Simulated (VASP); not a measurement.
Input of a VASP 6.6.1 run:

Contents of POSCAR:

```
SnAs
1.0
    0.0563930000      2.8681650000      2.8724900000
    2.8943830000      0.0734800000      2.8554040000
    2.8988070000      2.8555020000      0.0690560000
Sn As
1 1
Cartesian
    0.0000000000      0.0000000000      0.0000000000
    2.9247915000      2.8985735000      2.8984750000
```

The input INCAR.step1:

```
  PREC = Accurate
  ENCUT = 500
  EDIFF = 1E-5
  ISMEAR = -1
  SIGMA = 0.05
  LREAL = F
  LASPH = T
  NELM = 100
  ALGO = Normal
  ISIF = 2
  LWAVE = T
  LCHARG = F
  GGA = PE
```

INCAR.step2

```
  PREC = Accurate
  ENCUT = 500
  EDIFF = 1E-7
  ISMEAR = -1
  SIGMA = 0.05
  LREAL = F
  LASPH = T
  NELM = 100
  ALGO = Normal
  ISIF = 2
  LWAVE = F
  LCHARG = F
  GGA = PE
  LHFCALC = T
  AEXX = 1.0
  ALDAC = 0.0
  AGGAC = 0.0
  PRECFOCK = Fast
  HFRCUT = -1
  IVDW = 12
  ISTART = 1
```

Contents of KPOINTS:

```
Automatic mesh
0
Gamma
  4 4 4
```

File KPOINTS_OPT:

```
path XGY,LGZ,NGM,RG
12
line-mode
reciprocal
 0.0000000000  0.0000000000  0.5000000000  X
 0.0000000000  0.0000000000  0.0000000000  G

 0.0000000000  0.0000000000  0.0000000000  G
-0.5000000000 -0.5000000000 -0.5000000000  Y

-0.5000000000 -0.5000000000  0.0000000000  L
 0.0000000000  0.0000000000  0.0000000000  G

 0.0000000000  0.0000000000  0.0000000000  G
 0.5000000000  0.0000000000  0.0000000000  Z

 0.5000000000  0.0000000000  0.5000000000  N
 0.0000000000  0.0000000000  0.0000000000  G

 0.0000000000  0.0000000000  0.0000000000  G
 0.0000000000 -0.5000000000 -0.5000000000  M

 0.0000000000 -0.5000000000  0.0000000000  R
 0.0000000000  0.0000000000  0.0000000000  G
```

Potentials or basis: VASP PAW PBE potentials, release 54 (Sn, As).

Run with:

```console
$ cat potpaw_PBE.54/Sn/POTCAR potpaw_PBE.54/As/POTCAR > POTCAR
$ cp INCAR.step1 INCAR
$ mpirun -np 1 vasp_std > vasp.out
$ cp INCAR.step2 INCAR
$ mpirun -np 1 vasp_std > vasp.out
```

**Question.** What does it give for the band gap along the path?

**Answer.** None (metal or under the smearing width).

**Question.** Predict the dispersion energy per atom.

**Answer.** -1.671 eV.

**Question.** What does it give for the pressure?

**Answer.** -12.1 GPa.

Stress tensor (GPa, compression positive):
```
-14.41  -0.97  -0.76
 -0.97 -10.78  -1.66
 -0.76  -1.66 -11.18
```

Caveat: the k mesh is coarse (spacing up to 0.48 Å⁻¹), so the values aren't converged, least of all with exact exchange; the PAW data sets were made with another functional, which shifts forces and pressure a little; spin-orbit coupling is left out, which moves the levels of the heavy elements; pairwise dispersion overbinds metals, which lowers pressure and volume.

Cost: the HF+D3(BJ) band structure behind this (2 atoms in its input) took 8.9 min on one MPI rank of Intel Xeon Platinum 8559C (Emerald Rapids). The host was shared with other jobs, which can slow a run.
